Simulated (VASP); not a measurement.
# HfZrCN (R3m) in VASP: notebook, part 2 of 2

VASP 6.6.1. The steps go on from the part before.

### Step 5. Single point, PBEsol (13.20 Å³/atom)

This run uses another cell than the first one, of 13.20 Å³/atom.

File INCAR:

```
SYSTEM = HfZrCN
PREC = Accurate
ENCUT = 600
EDIFF = 1E-6
ISMEAR = -1
SIGMA = 0.05
LREAL = .False.
LASPH = .True.
NELM = 120
ALGO = Normal
ISIF = 2
LWAVE = .False.
LCHARG = .True.
GGA = PS
LELF = .True.
LVHAR = .True.
NBANDS = 24
GGA_COMPAT = .False.
```

File KPOINTS:

```
Automatic mesh
0
Gamma
  9 9 9
  0 0 0
```

File POSCAR:

```
HfZrCN
1.0
    1.6697252607      0.9640163287      5.4667818453
   -1.6697252607      0.9640163287      5.4667818453
    0.0000000000     -1.9280326575      5.4667818453
Hf Zr N C
1 1 1 1
Direct
    0.0009570000      0.0009570000      0.0009570000
    0.4987010000      0.4987010000      0.4987010000
    0.2524000000      0.2524000000      0.2524000000
    0.7479410000      0.7479410000      0.7479410000
```

Potentials or basis: VASP PAW PBE potentials, release 64 (Hf_pv, Zr_sv, N, C).

Started as:

```sh
$ cat potpaw_PBE.64/Hf_pv/POTCAR potpaw_PBE.64/Zr_sv/POTCAR potpaw_PBE.64/N/POTCAR potpaw_PBE.64/C/POTCAR > POTCAR
$ mpirun -np 1 vasp_std > vasp.out
```

OUTCAR:

```text
SYSTEM = HfZrCN
   PREC = Accurate
   ENCUT = 600
   EDIFF = 1E-6
   ISMEAR = -1
   LREAL = .False.
   LASPH = .True.
   NELM = 120
   ISIF = 2
   GGA = PS

 ion  position               nearest neighbor table
   1  0.001  0.001  0.001-   4 2.34   4 2.34   4 2.34   3 2.35   3 2.35   3 2.35   2 3.31   2 3.31
                             2 3.31   2 3.38   2 3.38   2 3.38
   2  0.499  0.499  0.499-   4 2.37   4 2.37   4 2.37   3 2.40   3 2.40   3 2.40   1 3.31   1 3.31
                             1 3.31   1 3.38   1 3.38   1 3.38
   3  0.252  0.252  0.252-   1 2.35   1 2.35   1 2.35   2 2.40   2 2.40   2 2.40
   4  0.748  0.748  0.748-   1 2.34   1 2.34   1 2.34   2 2.37   2 2.37   2 2.37

  LATTYP: Found a trigonal (rhomboedric) cell.
 ALAT       =     5.7968106466
 COS(alpha) =     0.8340635472

  Lattice vectors:

 A1 = (   1.6697252607,   0.9640163287,   5.4667818453)
 A2 = (  -1.6697252607,   0.9640163287,   5.4667818453)
 A3 = (   0.0000000000,  -1.9280326575,   5.4667818453)

Analysis of symmetry for initial positions (statically):
=====================================================================
 Subroutine PRICEL returns:
 Original cell was already a primitive cell.

 Routine SETGRP: Setting up the symmetry group for a
 trigonal (rhombohedral) supercell.

 Subroutine GETGRP returns: Found  6 space group operations
 (whereof  6 operations were pure point group operations)
 out of a pool of 12 trial point group operations.

The static configuration has the point symmetry C_3v.

Analysis of symmetry for dynamics (positions and initial velocities):
=====================================================================
 Subroutine PRICEL returns:
 Original cell was already a primitive cell.

 Routine SETGRP: Setting up the symmetry group for a
 trigonal (rhombohedral) supercell.

 Subroutine GETGRP returns: Found  6 space group operations
[... 123 lines left out ...]
   EFERMI_NEDOS =   21; number of points for ismear=-14 and -15
   IALGO  =     38    algorithm
   IMIX   =      4    mixing-type and parameters
     AMIX     =   0.40;   BMIX     =  1.00
     AMIX_MAG =   1.60;   BMIX_MAG =  1.00
  volume/ion in A,a.u.               =      13.20        89.07
  Fermi-wavevector in a.u.,A,eV,Ry     =   1.370854  2.590539 25.568629  1.879241
  Thomas-Fermi vector in A             =   2.496603
   LORBIT       =      0    0 simple, 1 ext, 2 COOP (PROOUT), +10 PAW based schemes
   GGA     = PS    functional components
   LHFCALC =     F    Hartree Fock is set to
   AEXX    =    0.0000 exact exchange contribution
   IVDW    =     0    specifies the selected vdW correction
   LEPSILON=     F    determine dielectric tensor
   LRPA    =     F    only Hartree local field effects (RPA)
 non-spin polarized calculation
  energy-cutoff  :      600.00
  volume of cell :       52.80
 maximum number of plane-waves:      1784
   NGX = 23   NGY = 23   NGZ = 23

 number of electron      31.0000000 magnetization

 Free energy of the ion-electron system (eV)
  ---------------------------------------------------
  ext. energy  EPLUGINS =         0.00000000
  ---------------------------------------------------
  free energy    TOTEN  =       -43.55125645 eV

  energy without entropy =      -43.54030702  energy(sigma->0) =      -43.54578174

 E-fermi :   8.2624     XC(G=0): -12.1897

 val. band max:        8.1939353987   @ k =   0.3333   0.2222   0.1111
 cond. band min:       8.2754915707   @ k =  -0.4444   0.3333  -0.0000
 fundamental gap:      0.0815561720
 Fermi energy:         8.2624015882

 k-point     1 :       0.0000    0.0000    0.0000
  band No.  band energies     occupation
      1     -40.9019      2.00000
      2     -22.7883      2.00000
      3     -22.4906      2.00000
      4     -22.4906      2.00000
      5     -19.0523      2.00000
      6     -18.7099      2.00000
[... 637 lines left out ...]
     23      13.3282      0.00000
     24      14.8492      0.00000

 [... further k-points ...]

------------------------ aborting loop because EDIFF is reached ----------------------------------------

  FORCE on cell =-STRESS in cart. coord.  units (eV):
  Direction    XX          YY          ZZ          XY          YZ          ZX
  --------------------------------------------------------------------------------------
  -------------------------------------------------------------------------------------
  Total       -6.5229176     -6.5229176     -6.6038253     -0.0000000      0.0000000      0.0000000
  in kB     -197.9429652   -197.9429652   -200.3981727     -0.0000000      0.0000000      0.0000000
  external PRESSURE =    -198.7613677 kB  Pullay stress =       0.0000000 kB

 VOLUME and BASIS-vectors are now :
 -----------------------------------------------------------------------------
  energy-cutoff  :      600.00
  volume of cell :       52.80
      direct lattice vectors                 reciprocal lattice vectors
     1.669725261  0.964016329  5.466781845     0.299450462  0.172887805  0.060974325
    -1.669725261  0.964016329  5.466781845    -0.299450462  0.172887805  0.060974325
     0.000000000 -1.928032657  5.466781845     0.000000000 -0.345775609  0.060974325

 POSITION                                       TOTAL-FORCE (eV/Angst)
 -----------------------------------------------------------------------------------
      0.00000     -0.00000      0.01570         0.000000     -0.000000      0.115211
      0.00000     -0.00000      8.17887         0.000000      0.000000     -0.109622
      0.00000     -0.00000      4.13945         0.000000      0.000000     -0.064412
      0.00000     -0.00000     12.26649         0.000000     -0.000000      0.058823
 -----------------------------------------------------------------------------------
    total drift:                               -0.000000     -0.000000     -0.000106

  FREE ENERGIE OF THE ION-ELECTRON SYSTEM (eV)
  ---------------------------------------------------
  free  energy   TOTEN  =       -43.5512564479 eV

  energy  without entropy=      -43.5403070235  energy(sigma->0) =      -43.54578174
```

OSZICAR:

```text
N       E                     dE             d eps       ncg     rms          rms(c)
DAV:   1     0.199570511249E+03    0.19957E+03   -0.17398E+04  4080   0.140E+03
DAV:   2    -0.351973447247E+02   -0.23477E+03   -0.22110E+03  5096   0.363E+02
DAV:   3    -0.495717753317E+02   -0.14374E+02   -0.14219E+02  6816   0.744E+01
DAV:   4    -0.501549322329E+02   -0.58316E+00   -0.58261E+00  5264   0.120E+01
DAV:   5    -0.501638341046E+02   -0.89019E-02   -0.89016E-02  6088   0.137E+00    0.522E+01
DAV:   6    -0.438054262050E+02    0.63584E+01   -0.29885E+01  4872   0.267E+01    0.363E+01
DAV:   7    -0.436319190302E+02    0.17351E+00   -0.25360E+00  5160   0.863E+00    0.239E+01
DAV:   8    -0.436001309584E+02    0.31788E-01   -0.62355E-01  5272   0.530E+00    0.754E+00
DAV:   9    -0.435516580097E+02    0.48473E-01   -0.15852E-01  5208   0.284E+00    0.118E+00
DAV:  10    -0.435517999616E+02   -0.14195E-03   -0.23283E-02  4976   0.943E-01    0.102E+00
DAV:  11    -0.435512710733E+02    0.52889E-03   -0.17653E-03  5888   0.265E-01    0.230E-01
DAV:  12    -0.435512613658E+02    0.97075E-05   -0.16930E-04  5176   0.849E-02    0.573E-02
DAV:  13    -0.435512565440E+02    0.48218E-05   -0.20297E-05  5440   0.288E-02    0.189E-02
DAV:  14    -0.435512564479E+02    0.96051E-07   -0.17731E-06  3736   0.870E-03
   1 F= -.43551256E+02 E0= -.43545782E+02  d E =-.109494E-01
```

It took 2.8 min on 1 thread of Intel Xeon Platinum 8488C (Sapphire Rapids), shared host; peak memory 0.42 GiB.

Results:

```yaml
Free_energy: -43.5513 eV
Pressure: -19.9 GPa
Largest_force: 0.115 eV/Å
Band_gap_on_the_k_mesh: zero (an odd number of electrons rules out a gap without spin polarisation)
```

Forces in eV/Å, atoms in the order of the input:
```
Hf   0.000  0.000  0.115
Zr   0.000  0.000 -0.110
N    0.000  0.000 -0.064
C    0.000  0.000  0.059
```

Stress tensor (GPa, compression positive):
```
-19.79   0.00   0.00
  0.00 -19.79   0.00
  0.00   0.00 -20.04
```

Levels at points of the mesh, in eV from the Fermi level:
| k point | band 14 | band 15 | band 16 | band 17 | band 18 | band 19 |
| --- | --- | --- | --- | --- | --- | --- |
| (0.00, 0.00, 0.00) | -0.86 | -0.86 | 0.21 | 0.24 | 0.24 | 2.04 |

Caveat: the cell stands under tension; the PAW data sets were made with another functional, which shifts forces and pressure a little; spin-orbit coupling is left out, which moves the levels of the heavy elements.

### Step 6. Summary

| cell | gap on the mesh (eV) | pressure (GPa) | largest force (eV/Å) |
| --- | --- | --- | --- |
| a = 5.608 Å, angles 33.5°, 4 atoms | none | 2.0 | 0.19 |
| a = 5.647 Å, angles 33.5°, 4 atoms | none | -3.3 | 0.14 |
| a = 5.723 Å, angles 33.5°, 4 atoms | none | -12.5 | 0.10 |
| a = 5.797 Å, angles 33.5°, 4 atoms | none | -19.9 | 0.12 |

Alike in all rows: task single point; level PBEsol; potentials or basis VASP PAW PBE potentials, release 64 (Hf_pv, Zr_sv, N, C); no spin polarisation; k mesh 9 × 9 × 9; cutoff (eV) 600; smearing fermi-dirac 0.05 eV.

Caveats: the PAW data sets were made with another functional, which shifts forces and pressure a little; spin-orbit coupling is left out, which moves the levels of the heavy elements; the cell stands under tension (at least some runs).

Absolute energies hang on the potentials; compare differences alone.
